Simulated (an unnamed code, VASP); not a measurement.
# Cross-check of Sn between VASP and the unnamed code, part 2 of 3

Wanted: the spread between two codes on one cell, functional and k mesh. Of the first pair: The structure shown is the start of the unnamed-code relaxation below; VASP solves that cell, so the two are compared at the walk's first step.

VASP 6.6.1 and the unnamed code.

So far: Set-up; the unnamed code: relaxation, LDA.

**3. VASP: single point, LDA, start cell, pair 1**

Level of this step: LDA; plane waves and PAW (Sn_d) (VASP).

The same cell, functional (in two slightly different forms), mesh and smearing now go to VASP, with its own data sets.

Lines of VASP's logs that name or quote its potential files are left out.

INCAR reads:

```
SYSTEM = Sn
PREC = Accurate
ENCUT = 400
EDIFF = 1E-06
NELM = 120
ISMEAR = 0
SIGMA = 0.015
LREAL = .FALSE.
ALGO = Normal
GGA = CA
NBANDS = 20
LORBIT = 11
LWAVE = .FALSE.
LCHARG = .FALSE.
ISIF = 2
ISYM = 2
LASPH = .TRUE.
GGA_COMPAT = .FALSE.
KPAR = 2
```

POSCAR reads:

```
Sn
1.0
    0.0682830000      3.2972210000      3.1905780000
    3.2972210000      0.0682830000      3.1905780000
    3.3655050000      3.3655050000      0.0000000000
Sn
2
Direct
    0.5028244099      0.5028244099      0.4972758731
    0.7471752767      0.7471752767      0.7527243660
```

KPOINTS reads:

```
Points of the shifted mesh
1728
Reciprocal
 0.0416666667  0.0416666667  0.0416666667 1
 0.0416666667  0.0416666667  0.1250000000 1
 0.0416666667  0.0416666667  0.2083333333 1
 0.0416666667  0.0416666667  0.2916666667 1
 0.0416666667  0.0416666667  0.3750000000 1
 0.0416666667  0.0416666667  0.4583333333 1
 0.0416666667  0.0416666667  0.5416666667 1
 0.0416666667  0.0416666667  0.6250000000 1
 0.0416666667  0.0416666667  0.7083333333 1
 0.0416666667  0.0416666667  0.7916666667 1
 0.0416666667  0.0416666667  0.8750000000 1
 0.0416666667  0.0416666667  0.9583333333 1
 0.0416666667  0.1250000000  0.0416666667 1
 0.0416666667  0.1250000000  0.1250000000 1
 0.0416666667  0.1250000000  0.2083333333 1
 0.0416666667  0.1250000000  0.2916666667 1
 0.0416666667  0.1250000000  0.3750000000 1
 0.0416666667  0.1250000000  0.4583333333 1
 0.0416666667  0.1250000000  0.5416666667 1
 0.0416666667  0.1250000000  0.6250000000 1
 0.0416666667  0.1250000000  0.7083333333 1
 0.0416666667  0.1250000000  0.7916666667 1
 0.0416666667  0.1250000000  0.8750000000 1
 0.0416666667  0.1250000000  0.9583333333 1
 0.0416666667  0.2083333333  0.0416666667 1
 0.0416666667  0.2083333333  0.1250000000 1
 0.0416666667  0.2083333333  0.2083333333 1
 0.0416666667  0.2083333333  0.2916666667 1
 0.0416666667  0.2083333333  0.3750000000 1
 0.0416666667  0.2083333333  0.4583333333 1
 0.0416666667  0.2083333333  0.5416666667 1
 0.0416666667  0.2083333333  0.6250000000 1
 0.0416666667  0.2083333333  0.7083333333 1
 0.0416666667  0.2083333333  0.7916666667 1
 0.0416666667  0.2083333333  0.8750000000 1
 0.0416666667  0.2083333333  0.9583333333 1
 0.0416666667  0.2916666667  0.0416666667 1
 0.0416666667  0.2916666667  0.1250000000 1
 0.0416666667  0.2916666667  0.2083333333 1
 0.0416666667  0.2916666667  0.2916666667 1
 0.0416666667  0.2916666667  0.3750000000 1
 0.0416666667  0.2916666667  0.4583333333 1
 0.0416666667  0.2916666667  0.5416666667 1
 0.0416666667  0.2916666667  0.6250000000 1
 0.0416666667  0.2916666667  0.7083333333 1
 0.0416666667  0.2916666667  0.7916666667 1
 0.0416666667  0.2916666667  0.8750000000 1
 0.0416666667  0.2916666667  0.9583333333 1
 0.0416666667  0.3750000000  0.0416666667 1
 0.0416666667  0.3750000000  0.1250000000 1
 0.0416666667  0.3750000000  0.2083333333 1
 0.0416666667  0.3750000000  0.2916666667 1
 0.0416666667  0.3750000000  0.3750000000 1
 0.0416666667  0.3750000000  0.4583333333 1
 0.0416666667  0.3750000000  0.5416666667 1
 0.0416666667  0.3750000000  0.6250000000 1
 0.0416666667  0.3750000000  0.7083333333 1
 0.0416666667  0.3750000000  0.7916666667 1
 0.0416666667  0.3750000000  0.8750000000 1
 0.0416666667  0.3750000000  0.9583333333 1
 0.0416666667  0.4583333333  0.0416666667 1
 0.0416666667  0.4583333333  0.1250000000 1
 0.0416666667  0.4583333333  0.2083333333 1
 0.0416666667  0.4583333333  0.2916666667 1
 0.0416666667  0.4583333333  0.3750000000 1
 0.0416666667  0.4583333333  0.4583333333 1
 0.0416666667  0.4583333333  0.5416666667 1
 0.0416666667  0.4583333333  0.6250000000 1
 0.0416666667  0.4583333333  0.7083333333 1
 0.0416666667  0.4583333333  0.7916666667 1
 0.0416666667  0.4583333333  0.8750000000 1
 0.0416666667  0.4583333333  0.9583333333 1
 0.0416666667  0.5416666667  0.0416666667 1
 0.0416666667  0.5416666667  0.1250000000 1
 0.0416666667  0.5416666667  0.2083333333 1
 0.0416666667  0.5416666667  0.2916666667 1
 0.0416666667  0.5416666667  0.3750000000 1
 0.0416666667  0.5416666667  0.4583333333 1
 0.0416666667  0.5416666667  0.5416666667 1
 0.0416666667  0.5416666667  0.6250000000 1
 0.0416666667  0.5416666667  0.7083333333 1
 0.0416666667  0.5416666667  0.7916666667 1
 0.0416666667  0.5416666667  0.8750000000 1
 0.0416666667  0.5416666667  0.9583333333 1
 0.0416666667  0.6250000000  0.0416666667 1
 0.0416666667  0.6250000000  0.1250000000 1
 0.0416666667  0.6250000000  0.2083333333 1
 0.0416666667  0.6250000000  0.2916666667 1
 0.0416666667  0.6250000000  0.3750000000 1
 0.0416666667  0.6250000000  0.4583333333 1
 0.0416666667  0.6250000000  0.5416666667 1
 0.0416666667  0.6250000000  0.6250000000 1
 0.0416666667  0.6250000000  0.7083333333 1
 0.0416666667  0.6250000000  0.7916666667 1
 0.0416666667  0.6250000000  0.8750000000 1
 0.0416666667  0.6250000000  0.9583333333 1
 0.0416666667  0.7083333333  0.0416666667 1
 0.0416666667  0.7083333333  0.1250000000 1
 0.0416666667  0.7083333333  0.2083333333 1
 0.0416666667  0.7083333333  0.2916666667 1
 0.0416666667  0.7083333333  0.3750000000 1
 0.0416666667  0.7083333333  0.4583333333 1
 0.0416666667  0.7083333333  0.5416666667 1
 0.0416666667  0.7083333333  0.6250000000 1
 0.0416666667  0.7083333333  0.7083333333 1
 0.0416666667  0.7083333333  0.7916666667 1
 0.0416666667  0.7083333333  0.8750000000 1
 0.0416666667  0.7083333333  0.9583333333 1
 0.0416666667  0.7916666667  0.0416666667 1
 0.0416666667  0.7916666667  0.1250000000 1
 0.0416666667  0.7916666667  0.2083333333 1
 0.0416666667  0.7916666667  0.2916666667 1
[... 1390 lines left out ...]
 0.8750000000  0.4583333333  0.1250000000 1
 0.8750000000  0.4583333333  0.2083333333 1
 0.8750000000  0.4583333333  0.2916666667 1
 0.8750000000  0.4583333333  0.3750000000 1
 0.8750000000  0.4583333333  0.4583333333 1
 0.8750000000  0.4583333333  0.5416666667 1
 0.8750000000  0.4583333333  0.6250000000 1
 0.8750000000  0.4583333333  0.7083333333 1
 0.8750000000  0.4583333333  0.7916666667 1
 0.8750000000  0.4583333333  0.8750000000 1
 0.8750000000  0.4583333333  0.9583333333 1
 0.8750000000  0.5416666667  0.0416666667 1
 0.8750000000  0.5416666667  0.1250000000 1
 0.8750000000  0.5416666667  0.2083333333 1
 0.8750000000  0.5416666667  0.2916666667 1
 0.8750000000  0.5416666667  0.3750000000 1
 0.8750000000  0.5416666667  0.4583333333 1
 0.8750000000  0.5416666667  0.5416666667 1
 0.8750000000  0.5416666667  0.6250000000 1
 0.8750000000  0.5416666667  0.7083333333 1
 0.8750000000  0.5416666667  0.7916666667 1
 0.8750000000  0.5416666667  0.8750000000 1
 0.8750000000  0.5416666667  0.9583333333 1
 0.8750000000  0.6250000000  0.0416666667 1
 0.8750000000  0.6250000000  0.1250000000 1
 0.8750000000  0.6250000000  0.2083333333 1
 0.8750000000  0.6250000000  0.2916666667 1
 0.8750000000  0.6250000000  0.3750000000 1
 0.8750000000  0.6250000000  0.4583333333 1
 0.8750000000  0.6250000000  0.5416666667 1
 0.8750000000  0.6250000000  0.6250000000 1
 0.8750000000  0.6250000000  0.7083333333 1
 0.8750000000  0.6250000000  0.7916666667 1
 0.8750000000  0.6250000000  0.8750000000 1
 0.8750000000  0.6250000000  0.9583333333 1
 0.8750000000  0.7083333333  0.0416666667 1
 0.8750000000  0.7083333333  0.1250000000 1
 0.8750000000  0.7083333333  0.2083333333 1
 0.8750000000  0.7083333333  0.2916666667 1
 0.8750000000  0.7083333333  0.3750000000 1
 0.8750000000  0.7083333333  0.4583333333 1
 0.8750000000  0.7083333333  0.5416666667 1
 0.8750000000  0.7083333333  0.6250000000 1
 0.8750000000  0.7083333333  0.7083333333 1
 0.8750000000  0.7083333333  0.7916666667 1
 0.8750000000  0.7083333333  0.8750000000 1
 0.8750000000  0.7083333333  0.9583333333 1
 0.8750000000  0.7916666667  0.0416666667 1
 0.8750000000  0.7916666667  0.1250000000 1
 0.8750000000  0.7916666667  0.2083333333 1
 0.8750000000  0.7916666667  0.2916666667 1
 0.8750000000  0.7916666667  0.3750000000 1
 0.8750000000  0.7916666667  0.4583333333 1
 0.8750000000  0.7916666667  0.5416666667 1
 0.8750000000  0.7916666667  0.6250000000 1
 0.8750000000  0.7916666667  0.7083333333 1
 0.8750000000  0.7916666667  0.7916666667 1
 0.8750000000  0.7916666667  0.8750000000 1
 0.8750000000  0.7916666667  0.9583333333 1
 0.8750000000  0.8750000000  0.0416666667 1
 0.8750000000  0.8750000000  0.1250000000 1
 0.8750000000  0.8750000000  0.2083333333 1
 0.8750000000  0.8750000000  0.2916666667 1
 0.8750000000  0.8750000000  0.3750000000 1
 0.8750000000  0.8750000000  0.4583333333 1
 0.8750000000  0.8750000000  0.5416666667 1
 0.8750000000  0.8750000000  0.6250000000 1
 0.8750000000  0.8750000000  0.7083333333 1
 0.8750000000  0.8750000000  0.7916666667 1
 0.8750000000  0.8750000000  0.8750000000 1
 0.8750000000  0.8750000000  0.9583333333 1
 0.8750000000  0.9583333333  0.0416666667 1
 0.8750000000  0.9583333333  0.1250000000 1
 0.8750000000  0.9583333333  0.2083333333 1
 0.8750000000  0.9583333333  0.2916666667 1
 0.8750000000  0.9583333333  0.3750000000 1
 0.8750000000  0.9583333333  0.4583333333 1
 0.8750000000  0.9583333333  0.5416666667 1
 0.8750000000  0.9583333333  0.6250000000 1
 0.8750000000  0.9583333333  0.7083333333 1
 0.8750000000  0.9583333333  0.7916666667 1
 0.8750000000  0.9583333333  0.8750000000 1
 0.8750000000  0.9583333333  0.9583333333 1
 0.9583333333  0.0416666667  0.0416666667 1
 0.9583333333  0.0416666667  0.1250000000 1
 0.9583333333  0.0416666667  0.2083333333 1
 0.9583333333  0.0416666667  0.2916666667 1
 0.9583333333  0.0416666667  0.3750000000 1
 0.9583333333  0.0416666667  0.4583333333 1
 0.9583333333  0.0416666667  0.5416666667 1
 0.9583333333  0.0416666667  0.6250000000 1
 0.9583333333  0.0416666667  0.7083333333 1
 0.9583333333  0.0416666667  0.7916666667 1
 0.9583333333  0.0416666667  0.8750000000 1
 0.9583333333  0.0416666667  0.9583333333 1
 0.9583333333  0.1250000000  0.0416666667 1
 0.9583333333  0.1250000000  0.1250000000 1
 0.9583333333  0.1250000000  0.2083333333 1
 0.9583333333  0.1250000000  0.2916666667 1
 0.9583333333  0.1250000000  0.3750000000 1
 0.9583333333  0.1250000000  0.4583333333 1
 0.9583333333  0.1250000000  0.5416666667 1
 0.9583333333  0.1250000000  0.6250000000 1
 0.9583333333  0.1250000000  0.7083333333 1
 0.9583333333  0.1250000000  0.7916666667 1
 0.9583333333  0.1250000000  0.8750000000 1
 0.9583333333  0.1250000000  0.9583333333 1
 0.9583333333  0.2083333333  0.0416666667 1
 0.9583333333  0.2083333333  0.1250000000 1
 0.9583333333  0.2083333333  0.2083333333 1
 0.9583333333  0.2083333333  0.2916666667 1
 0.9583333333  0.2083333333  0.3750000000 1
 0.9583333333  0.2083333333  0.4583333333 1
 0.9583333333  0.2083333333  0.5416666667 1
 0.9583333333  0.2083333333  0.6250000000 1
 0.9583333333  0.2083333333  0.7083333333 1
 0.9583333333  0.2083333333  0.7916666667 1
 0.9583333333  0.2083333333  0.8750000000 1
 0.9583333333  0.2083333333  0.9583333333 1
 0.9583333333  0.2916666667  0.0416666667 1
 0.9583333333  0.2916666667  0.1250000000 1
 0.9583333333  0.2916666667  0.2083333333 1
 0.9583333333  0.2916666667  0.2916666667 1
 0.9583333333  0.2916666667  0.3750000000 1
 0.9583333333  0.2916666667  0.4583333333 1
 0.9583333333  0.2916666667  0.5416666667 1
 0.9583333333  0.2916666667  0.6250000000 1
 0.9583333333  0.2916666667  0.7083333333 1
 0.9583333333  0.2916666667  0.7916666667 1
 0.9583333333  0.2916666667  0.8750000000 1
 0.9583333333  0.2916666667  0.9583333333 1
 0.9583333333  0.3750000000  0.0416666667 1
 0.9583333333  0.3750000000  0.1250000000 1
 0.9583333333  0.3750000000  0.2083333333 1
 0.9583333333  0.3750000000  0.2916666667 1
 0.9583333333  0.3750000000  0.3750000000 1
 0.9583333333  0.3750000000  0.4583333333 1
 0.9583333333  0.3750000000  0.5416666667 1
 0.9583333333  0.3750000000  0.6250000000 1
 0.9583333333  0.3750000000  0.7083333333 1
 0.9583333333  0.3750000000  0.7916666667 1
 0.9583333333  0.3750000000  0.8750000000 1
 0.9583333333  0.3750000000  0.9583333333 1
 0.9583333333  0.4583333333  0.0416666667 1
 0.9583333333  0.4583333333  0.1250000000 1
 0.9583333333  0.4583333333  0.2083333333 1
 0.9583333333  0.4583333333  0.2916666667 1
 0.9583333333  0.4583333333  0.3750000000 1
 0.9583333333  0.4583333333  0.4583333333 1
 0.9583333333  0.4583333333  0.5416666667 1
 0.9583333333  0.4583333333  0.6250000000 1
 0.9583333333  0.4583333333  0.7083333333 1
 0.9583333333  0.4583333333  0.7916666667 1
 0.9583333333  0.4583333333  0.8750000000 1
 0.9583333333  0.4583333333  0.9583333333 1
 0.9583333333  0.5416666667  0.0416666667 1
 0.9583333333  0.5416666667  0.1250000000 1
 0.9583333333  0.5416666667  0.2083333333 1
 0.9583333333  0.5416666667  0.2916666667 1
 0.9583333333  0.5416666667  0.3750000000 1
 0.9583333333  0.5416666667  0.4583333333 1
 0.9583333333  0.5416666667  0.5416666667 1
 0.9583333333  0.5416666667  0.6250000000 1
 0.9583333333  0.5416666667  0.7083333333 1
 0.9583333333  0.5416666667  0.7916666667 1
 0.9583333333  0.5416666667  0.8750000000 1
 0.9583333333  0.5416666667  0.9583333333 1
 0.9583333333  0.6250000000  0.0416666667 1
 0.9583333333  0.6250000000  0.1250000000 1
 0.9583333333  0.6250000000  0.2083333333 1
 0.9583333333  0.6250000000  0.2916666667 1
 0.9583333333  0.6250000000  0.3750000000 1
 0.9583333333  0.6250000000  0.4583333333 1
 0.9583333333  0.6250000000  0.5416666667 1
 0.9583333333  0.6250000000  0.6250000000 1
 0.9583333333  0.6250000000  0.7083333333 1
 0.9583333333  0.6250000000  0.7916666667 1
 0.9583333333  0.6250000000  0.8750000000 1
 0.9583333333  0.6250000000  0.9583333333 1
 0.9583333333  0.7083333333  0.0416666667 1
 0.9583333333  0.7083333333  0.1250000000 1
 0.9583333333  0.7083333333  0.2083333333 1
 0.9583333333  0.7083333333  0.2916666667 1
 0.9583333333  0.7083333333  0.3750000000 1
 0.9583333333  0.7083333333  0.4583333333 1
 0.9583333333  0.7083333333  0.5416666667 1
 0.9583333333  0.7083333333  0.6250000000 1
 0.9583333333  0.7083333333  0.7083333333 1
 0.9583333333  0.7083333333  0.7916666667 1
 0.9583333333  0.7083333333  0.8750000000 1
 0.9583333333  0.7083333333  0.9583333333 1
 0.9583333333  0.7916666667  0.0416666667 1
 0.9583333333  0.7916666667  0.1250000000 1
 0.9583333333  0.7916666667  0.2083333333 1
 0.9583333333  0.7916666667  0.2916666667 1
 0.9583333333  0.7916666667  0.3750000000 1
 0.9583333333  0.7916666667  0.4583333333 1
 0.9583333333  0.7916666667  0.5416666667 1
 0.9583333333  0.7916666667  0.6250000000 1
 0.9583333333  0.7916666667  0.7083333333 1
 0.9583333333  0.7916666667  0.7916666667 1
 0.9583333333  0.7916666667  0.8750000000 1
 0.9583333333  0.7916666667  0.9583333333 1
 0.9583333333  0.8750000000  0.0416666667 1
 0.9583333333  0.8750000000  0.1250000000 1
 0.9583333333  0.8750000000  0.2083333333 1
 0.9583333333  0.8750000000  0.2916666667 1
 0.9583333333  0.8750000000  0.3750000000 1
 0.9583333333  0.8750000000  0.4583333333 1
 0.9583333333  0.8750000000  0.5416666667 1
 0.9583333333  0.8750000000  0.6250000000 1
 0.9583333333  0.8750000000  0.7083333333 1
 0.9583333333  0.8750000000  0.7916666667 1
 0.9583333333  0.8750000000  0.8750000000 1
 0.9583333333  0.8750000000  0.9583333333 1
 0.9583333333  0.9583333333  0.0416666667 1
 0.9583333333  0.9583333333  0.1250000000 1
 0.9583333333  0.9583333333  0.2083333333 1
 0.9583333333  0.9583333333  0.2916666667 1
 0.9583333333  0.9583333333  0.3750000000 1
 0.9583333333  0.9583333333  0.4583333333 1
 0.9583333333  0.9583333333  0.5416666667 1
 0.9583333333  0.9583333333  0.6250000000 1
 0.9583333333  0.9583333333  0.7083333333 1
 0.9583333333  0.9583333333  0.7916666667 1
 0.9583333333  0.9583333333  0.8750000000 1
 0.9583333333  0.9583333333  0.9583333333 1
```

Potentials, in the order of the species: Sn_d (LDA family, release 64).

Command:

```
$ mpirun -np 2 vasp_std
```

The log of the run:

```text
[banner, memory and clock lines left out]
running    2 mpi-ranks, on    1 nodes
 distrk:  each k-point on    1 cores,    2 groups
 distr:  one band on    1 cores,    1 groups

 POSCAR found type information on POSCAR Sn
 POSCAR found :  1 types and       2 ions
 LDA part: xc-table for (Slater(with rela. corr.)+CA(PZ))
 , standard interpolation
 POSCAR, INCAR and KPOINTS ok, starting setup
 FFT: planning ... GRIDC
 FFT: planning ... GRID_SOFT
 FFT: planning ... GRID
 WAVECAR not read
 entering main loop
       N       E                     dE             d eps       ncg     rms          rms(c)
DAV:   1     0.209014521655E+03    0.20901E+03   -0.13276E+04 69888   0.176E+03
DAV:   2     0.131319650279E+02   -0.19588E+03   -0.19244E+03 69508   0.403E+02
DAV:   3    -0.834981517263E+01   -0.21482E+02   -0.21370E+02 79416   0.136E+02
DAV:   4    -0.902188383658E+01   -0.67207E+00   -0.67179E+00 78272   0.278E+01
DAV:   5    -0.904422821489E+01   -0.22344E-01   -0.22344E-01 92656   0.486E+00    0.322E+00
DAV:   6    -0.896214172332E+01    0.82086E-01   -0.41290E-02 85884   0.221E+00    0.181E+00
DAV:   7    -0.892210051120E+01    0.40041E-01   -0.61731E-02 71984   0.225E+00    0.147E-01
DAV:   8    -0.892258557782E+01   -0.48507E-03   -0.56891E-03 79436   0.874E-01    0.517E-02
DAV:   9    -0.892266109650E+01   -0.75519E-04   -0.22581E-04 91916   0.115E-01    0.211E-02
DAV:  10    -0.892266693328E+01   -0.58368E-05   -0.18432E-05 79296   0.455E-02    0.349E-03
DAV:  11    -0.892266722667E+01   -0.29338E-06   -0.15195E-06 62992   0.944E-03
   1 F= -.89226672E+01 E0= -.89226521E+01  d E =-.301697E-04
```

Hardware: 2 MPI ranks of Intel Xeon Platinum 8375C at 2.90GHz (Ice Lake), shared host.

Parts of OUTCAR (step 3):

```text
ion  position               nearest neighbor table
   1  0.503  0.503  0.497-   2 2.81   2 2.81   2 2.84   2 2.85
   2  0.747  0.747  0.753-   1 2.81   1 2.81   1 2.84   1 2.85

  LATTYP: Found a body centered orthorhombic cell.
 ALAT       =     4.5664079117
 B/A-ratio  =     1.0422947111
 C/A-ratio  =     1.3974126104

 Subroutine GETGRP returns: Found  4 space group operations
 (whereof  2 operations were pure point group operations)

The static configuration has the point symmetry C_1h.
 The point group associated with its full space group is C_2h.

   k-points           NKPTS =   1728   k-points in BZ     NKDIM =   1728   number of bands    NBANDS=     20

   dimension x,y,z NGX =    30 NGY =   30 NGZ =   32
   dimension x,y,z NGXF=    60 NGYF=   60 NGZF=   64

   ENCUT  =  400.0 eV  29.40 Ry    5.42 a.u.   7.48  7.48  7.76*2*pi/ulx,y,z

   NELECT =      28.0000    total number of electrons

 k-points in reciprocal lattice and weights: Points of the shifted mesh
   0.04166667  0.04166667  0.04166667       0.001
   0.04166667  0.04166667  0.12500000       0.001
   0.04166667  0.04166667  0.20833333       0.001
   0.04166667  0.04166667  0.29166667       0.001
   0.04166667  0.04166667  0.37500000       0.001
   0.04166667  0.04166667  0.45833333       0.001
   0.04166667  0.04166667  0.54166667       0.001
   0.04166667  0.04166667  0.62500000       0.001
   0.04166667  0.04166667  0.70833333       0.001
[...]
0.95833333  0.95833333  0.87500000       0.001
   0.95833333  0.95833333  0.95833333       0.001

 average (electrostatic) potential at core
       1-101.5341       2-101.5341

 E-fermi :   5.1973

 k-point     1 :       0.0417    0.0417    0.0417
  band No.  band energies     occupation
    ...
      8     -16.0082      2.00000
      9     -15.9997      2.00000
     10     -15.9908      2.00000
     11      -5.3212      2.00000
     12       3.9884      2.00000
     13       5.2248      0.00934
     14       5.3180      0.00000
     15       5.4575      0.00000
     16       7.3314      0.00000
     17       7.3479      0.00000
    ...

 k-point     2 :       0.0417    0.0417    0.1250
  band No.  band energies     occupation
    ...
      9     -15.9947      2.00000
     10     -15.9768      2.00000
     11      -5.2389      2.00000
     12       3.1466      2.00000
     13       4.9267      2.00000
     14       5.2392      0.00008
     15       5.8905      0.00000
     16       7.6332      0.00000
     17       7.6901      0.00000
     18       7.7148      0.00000
    ...

 k-point     3 :       0.0417    0.0417    0.2083
  band No.  band energies     occupation
    ...
     10     -15.9653      2.00000
     11      -5.0326      2.00000
     12       2.0083      2.00000
     13       4.5405      2.00000
     14       4.9632      2.00000
     15       5.9768      0.00000
     16       7.9945      0.00000
     17       8.0780      0.00000
     18       8.5814      0.00000
     19      11.2190      0.00000
    ...

  Total       -0.5527435     -0.5527435     -0.1356891     -0.5602344      0.0066253      0.0066253
  in kB      -12.7709996    -12.7709996     -3.1350636    -12.9440765      0.1530757      0.1530757
  external PRESSURE =      -9.5590209 kB  Pullay stress =       0.0000000 kB

  energy-cutoff  :      400.00
  volume of cell :       69.34
      direct lattice vectors                 reciprocal lattice vectors
     0.068283000  3.297221000  3.190578000    -0.154849675  0.154849675  0.156711417
     3.297221000  0.068283000  3.190578000     0.154849675 -0.154849675  0.156711417
     3.365505000  3.365505000  0.000000000     0.148566114  0.148566114 -0.156711371

 POSITION                                       TOTAL-FORCE (eV/Angst)
 -----------------------------------------------------------------------------------
      3.36584      3.36584      3.20860         0.001335      0.001335      0.077219
      5.04792      5.04792      4.76784        -0.001335     -0.001335     -0.077219
 -----------------------------------------------------------------------------------
    total drift:                                0.000000      0.000000      0.000000

  FREE ENERGIE OF THE ION-ELECTRON SYSTEM (eV)
  ---------------------------------------------------
  free  energy   TOTEN  =        -8.9226672267 eV

  energy  without entropy=       -8.9226370569  energy(sigma->0) =       -8.92265214

 total charge
# of ion       s       p       d       tot
------------------------------------------
    1        1.182   1.199   9.965  12.346
    2        1.182   1.199   9.965  12.346
--------------------------------------------------
tot          2.363   2.398  19.930  24.691

[... 3 further parts left out ...]
```

The run ends at a pressure of -0.96 GPa, with forces up to 0.077 eV/Å.

(Part 2 of 3 ends here.)

[Lines on the potential files, build, host, timing and source positions are cut from VASP's logs without a mark.]

[Logs are printed without paths, hosts, clocks, repeated set-up lines and the standing remarks that a program may print on its own settings, such as how far it seeks lower states.]

[Hosts, paths, dates, database ids (printed as entryN), source tags and the programs' standing remarks are cut or masked in the printed files.]

[VASP runs that did not converge can be left out without a line of their own.]
